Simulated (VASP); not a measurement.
# LaNi2P2 (I4/mmm) in VASP: single point with LDA

Aim: the single point of LaNi2P2 with LDA.

Program: VASP 6.6.1. These are calculated values, not measurements. Logs are shortened: lines on timing, memory, paths and dates and some standing lists are left out, and cuts for length are marked.

### 1 The cell of the first run

The structure is tetragonal, space group I4/mmm (No. 139). Conventional cell: a = 3.933 Å, b = 3.933 Å, c = 9.434 Å, α = 90.00°, β = 90.00°, γ = 90.00°. La (site symmetry 4/mmm) has 10 P at 3.04 to 3.48 Å and 8 Ni at 3.07 Å and 4 La at 3.93 Å within 4.0 Å. Ni (site symmetry -4m2) has 4 P at 2.26 Å and 4 Ni at 2.78 Å and 4 La at 3.07 Å within 3.1 Å. Within 3.1 Å of P (site symmetry 4mm) lie 4 Ni at 2.26 Å and 1 P at 2.48 Å and 4 La at 3.04 Å.

### 2 Single point, LDA

Input file INCAR:

```
PREC = Accurate ; ENCUT = 520
EDIFF = 1E-6 ; ISMEAR = 1
SIGMA = 0.25 ; LREAL = F
LASPH = T ; NELM = 80
ALGO = Normal ; ISIF = 2
LWAVE = F ; LCHARG = T
GGA = CA ; LELF = T
LVHAR = T ; NBANDS = 28
```

Input file KPOINTS:

```
Automatic mesh
0
Gamma
  14 14 14
```

Input file POSCAR:

```
LaNi2P2
1.0
   -1.9665097962      1.9665097962      4.7168188982
    1.9665097962     -1.9665097962      4.7168188982
    1.9665097962      1.9665097962     -4.7168188982
La Ni P
1 2 2
Direct
    0.0000000000      0.0000000000      0.0000000000
    0.7500000000      0.2500000000      0.5000000000
    0.2500000000      0.7500000000      0.5000000000
    0.3685667518      0.3685667518      0.0000000000
    0.6314332482      0.6314332482      0.0000000000
```

Potentials or basis: VASP PAW LDA potentials, release 64 (La, Ni, P).

The run is started by

```sh
cat potpaw_LDA.64/La/POTCAR potpaw_LDA.64/Ni/POTCAR potpaw_LDA.64/P/POTCAR > POTCAR
mpirun -np 1 vasp_std > vasp.out
```

OUTCAR:

```text
PREC = Accurate
   ENCUT = 520
   EDIFF = 1E-6
   ISMEAR = 1
   LREAL = F
   LASPH = T
   NELM = 80
   ISIF = 2
   GGA = CA

 ion  position               nearest neighbor table
   1  0.000  0.000  0.000-   5 3.04   5 3.04   5 3.04   4 3.04   5 3.04   4 3.04   4 3.04   4 3.04
                             2 3.07   3 3.07   2 3.07   3 3.07   2 3.07   2 3.07   3 3.07   3 3.07
   2  0.750  0.250  0.500-   4 2.26   5 2.26   4 2.26   5 2.26   3 2.78   3 2.78   3 2.78   3 2.78
                             1 3.07   1 3.07   1 3.07   1 3.07
   3  0.250  0.750  0.500-   4 2.26   5 2.26   4 2.26   5 2.26   2 2.78   2 2.78   2 2.78   2 2.78
                             1 3.07   1 3.07   1 3.07   1 3.07
   4  0.369  0.369  0.000-   2 2.26   3 2.26   3 2.26   2 2.26   5 2.48   1 3.04   1 3.04   1 3.04
                             1 3.04
   5  0.631  0.631  0.000-   3 2.26   2 2.26   2 2.26   3 2.26   4 2.48   1 3.04   1 3.04   1 3.04
                             1 3.04

  LATTYP: Found a body centered tetragonal cell.
 ALAT       =     3.9330195924
 C/A-ratio  =     2.3985738120

  Lattice vectors:

 A1 = (  -1.9665097962,   1.9665097962,   4.7168188982)
 A2 = (   1.9665097962,  -1.9665097962,   4.7168188982)
 A3 = (   1.9665097962,   1.9665097962,  -4.7168188982)

Analysis of symmetry for initial positions (statically):
=====================================================================
 Subroutine PRICEL returns:
 Original cell was already a primitive cell.

 Routine SETGRP: Setting up the symmetry group for a
 body centered tetragonal supercell.

 Subroutine GETGRP returns: Found 16 space group operations
 (whereof 16 operations were pure point group operations)
 out of a pool of 16 trial point group operations.

The static configuration has the point symmetry D_4h.

Analysis of symmetry for dynamics (positions and initial velocities):
=====================================================================
 Subroutine PRICEL returns:
 Original cell was already a primitive cell.

 Routine SETGRP: Setting up the symmetry group for a
 body centered tetragonal supercell.

 Subroutine GETGRP returns: Found 16 space group operations
 (whereof 16 operations were pure point group operations)
 out of a pool of 16 trial point group operations.

The dynamic configuration has the point symmetry D_4h.

 Subroutine INISYM returns: Found 16 space group operations
 (whereof 16 operations are pure point group operations),
[... 102 lines left out ...]
   EDIFF  = 0.1E-05   stopping-criterion for ELM
   LREAL  =      F    real-space projection
   EDIFFG = 0.1E-04   stopping-criterion for IOM
   NSW    =      0    number of steps for IOM
   IBRION =     -1    ionic relax: 0-MD 1-quasi-New 2-CG
   NFREE  =      0    steps in history (QN), initial steepest desc. (CG)
   ISIF   =      2    stress and relaxation
   ISYM   =      2    0-nonsym 1-usesym 2-fastsym
   POTIM  = 0.5000    time-step for ionic-motion
   TEBEG  =    0.0;   TEEND  =   0.0 temperature during run
   PSTRESS=    0.0 pullay stress
   NELECT =      41.0000    total number of electrons
   NUPDOWN=      -1.0000    fix difference up-down
   EMIN   =  10.00;   EMAX   =-10.00  energy-range for DOS
   EFERMI =   0.00;   METHOD = LEGACY
   ISMEAR =     1;   SIGMA  =   0.25  broadening in eV -4-tet -1-fermi 0-gaus
   EFERMI_NEDOS =   21; number of points for ismear=-14 and -15
   IALGO  =     38    algorithm
   IMIX   =      4    mixing-type and parameters
     AMIX     =   0.40;   BMIX     =  1.00
     AMIX_MAG =   1.60;   BMIX_MAG =  1.00
  volume/ion in A,a.u.               =      14.59        98.48
  Fermi-wavevector in a.u.,A,eV,Ry     =   1.350939  2.552904 24.831114  1.825035
  Thomas-Fermi vector in A             =   2.478402
   LORBIT       =      0    0 simple, 1 ext, 2 COOP (PROOUT), +10 PAW based schemes
   GGA     = CA    functional components
   LHFCALC =     F    Hartree Fock is set to
   AEXX    =    0.0000 exact exchange contribution
   IVDW    =     0    specifies the selected vdW correction
   LEPSILON=     F    determine dielectric tensor
   LRPA    =     F    only Hartree local field effects (RPA)
 non-spin polarized calculation
 Methfessel and Paxton  Order N= 1 SIGMA  =   0.25
  energy-cutoff  :      520.00
  volume of cell :       72.96
 maximum number of plane-waves:      1998
 NGX is ok and might be reduce to    42
   NGX = 21   NGY = 21   NGZ = 21

 number of electron      40.9999997 magnetization

 Free energy of the ion-electron system (eV)
  ---------------------------------------------------
  ext. energy  EPLUGINS =         0.00000000
  ---------------------------------------------------
  free energy    TOTEN  =       -36.34585241 eV

  energy without entropy =      -36.34771740  energy(sigma->0) =      -36.34647408

 E-fermi :  10.8904     XC(G=0): -12.2286

 val. band max:       10.8853473151   @ k =  -0.2857  -0.3571   0.0714
 cond. band min:      10.8920479331   @ k =  -0.3571  -0.3571   0.2857
 fundamental gap:      0.0067006180
 Fermi energy:        10.8903847355

 k-point     1 :       0.0000    0.0000    0.0000
  band No.  band energies     occupation
      1     -20.9276      2.00000
      2      -5.0678      2.00000
      3      -4.6996      2.00000
      4      -4.6996      2.00000
      5      -2.4116      2.00000
      6       1.0300      2.00000
[... 733 lines left out ...]
     27      13.7381     -0.00000
     28      13.8188     -0.00000

 [... further k-points ...]

------------------------ aborting loop because EDIFF is reached ----------------------------------------

  FORCE on cell =-STRESS in cart. coord.  units (eV):
  Direction    XX          YY          ZZ          XY          YZ          ZX
  --------------------------------------------------------------------------------------
  -------------------------------------------------------------------------------------
  Total        0.0684383      0.0684383     -0.0269923      0.0000000      0.0000000     -0.0000000
  in kB        1.5028254      1.5028254     -0.5927202      0.0000000      0.0000000     -0.0000000
  external PRESSURE =       0.8043102 kB  Pullay stress =       0.0000000 kB

 VOLUME and BASIS-vectors are now :
 -----------------------------------------------------------------------------
  energy-cutoff  :      520.00
  volume of cell :       72.96
      direct lattice vectors                 reciprocal lattice vectors
    -1.966509796  1.966509796  4.716818898     0.000000000  0.254257569  0.106003646
     1.966509796 -1.966509796  4.716818898     0.254257569  0.000000000  0.106003646
     1.966509796  1.966509796 -4.716818898     0.254257569  0.254257569  0.000000000

 POSITION                                       TOTAL-FORCE (eV/Angst)
 -----------------------------------------------------------------------------------
      0.00000      0.00000      0.00000         0.000000      0.000000      0.000000
      0.00000      1.96651      2.35841         0.000000      0.000000      0.000000
      1.96651      0.00000      2.35841         0.000000      0.000000      0.000000
      0.00000      0.00000      3.47693        -0.000000     -0.000000      0.039156
      0.00000      0.00000      5.95671         0.000000      0.000000     -0.039156
 -----------------------------------------------------------------------------------
    total drift:                               -0.000000     -0.000000      0.000000

  FREE ENERGIE OF THE ION-ELECTRON SYSTEM (eV)
  ---------------------------------------------------
  free  energy   TOTEN  =       -36.3458524112 eV

  energy  without entropy=      -36.3477174032  energy(sigma->0) =      -36.34647408
```

OSZICAR:

```text
N       E                     dE             d eps       ncg     rms          rms(c)
DAV:   1     0.297664395863E+03    0.29766E+03   -0.16204E+04 14376   0.214E+03
DAV:   2     0.102051039421E+02   -0.28746E+03   -0.26918E+03 14632   0.338E+02
DAV:   3    -0.361423179037E+02   -0.46347E+02   -0.43460E+02 18504   0.148E+02
DAV:   4    -0.405084106494E+02   -0.43661E+01   -0.41843E+01 25040   0.454E+01
DAV:   5    -0.406983611183E+02   -0.18995E+00   -0.18851E+00 21760   0.868E+00    0.258E+01
DAV:   6    -0.576500336350E+02   -0.16952E+02   -0.34572E+02 23840   0.245E+02    0.500E+01
DAV:   7    -0.387874697291E+02    0.18863E+02   -0.68470E+01 21792   0.134E+02    0.149E+01
DAV:   8    -0.362838794333E+02    0.25036E+01   -0.18437E+01 26580   0.502E+01    0.426E+00
DAV:   9    -0.363398345212E+02   -0.55955E-01   -0.32834E+00 23384   0.109E+01    0.121E+00
DAV:  10    -0.363478209638E+02   -0.79864E-02   -0.20627E-01 26232   0.306E+00    0.542E-01
DAV:  11    -0.363462843725E+02    0.15366E-02   -0.95816E-03 21784   0.593E-01    0.268E-01
DAV:  12    -0.363459030952E+02    0.38128E-03   -0.32832E-03 26132   0.629E-01    0.115E-01
DAV:  13    -0.363459401980E+02   -0.37103E-04   -0.42525E-04 19644   0.126E-01    0.779E-02
DAV:  14    -0.363458619157E+02    0.78282E-04   -0.25915E-04 26156   0.173E-01    0.481E-02
DAV:  15    -0.363458530768E+02    0.88389E-05   -0.62122E-05 26256   0.579E-02    0.155E-02
DAV:  16    -0.363458524112E+02    0.66562E-06   -0.56410E-06 20424   0.221E-02
   1 F= -.36345852E+02 E0= -.36346474E+02  d E =0.186499E-02
```

stdout:

```text
POSCAR found type information on POSCAR LaNiP
 POSCAR found :  3 types and       5 ions
 scaLAPACK will be used
 LDA part: xc-table for (Slater(with rela. corr.)+CA(PZ))
 , standard interpolation
 POSCAR, INCAR and KPOINTS ok, starting setup
 FFT: planning ... GRIDC
 FFT: planning ... GRID_SOFT
 FFT: planning ... GRID
 WAVECAR not read
 entering main loop
```

It took 21 min on 1 thread of Intel Xeon Platinum 8375C at 2.90GHz (Ice Lake), shared host; peak memory 0.64 GiB.

What came out:

```
Free energy            : -36.3459 eV
Pressure               : 0.1 GPa
Largest force          : 0.039 eV/Å
Band gap on the k mesh : zero (an odd number of electrons rules out a gap without spin polarisation)
```

Forces on the atoms (eV/Å):
```
La   0.000  0.000  0.000
Ni   0.000  0.000  0.000
Ni   0.000  0.000  0.000
P    0.000  0.000  0.039
P    0.000  0.000 -0.039
```

Caveat: spin-orbit coupling is left out, which moves the levels of the heavy elements. Spin polarisation is off, so any magnetic state and its effect on volume and gap are missing.
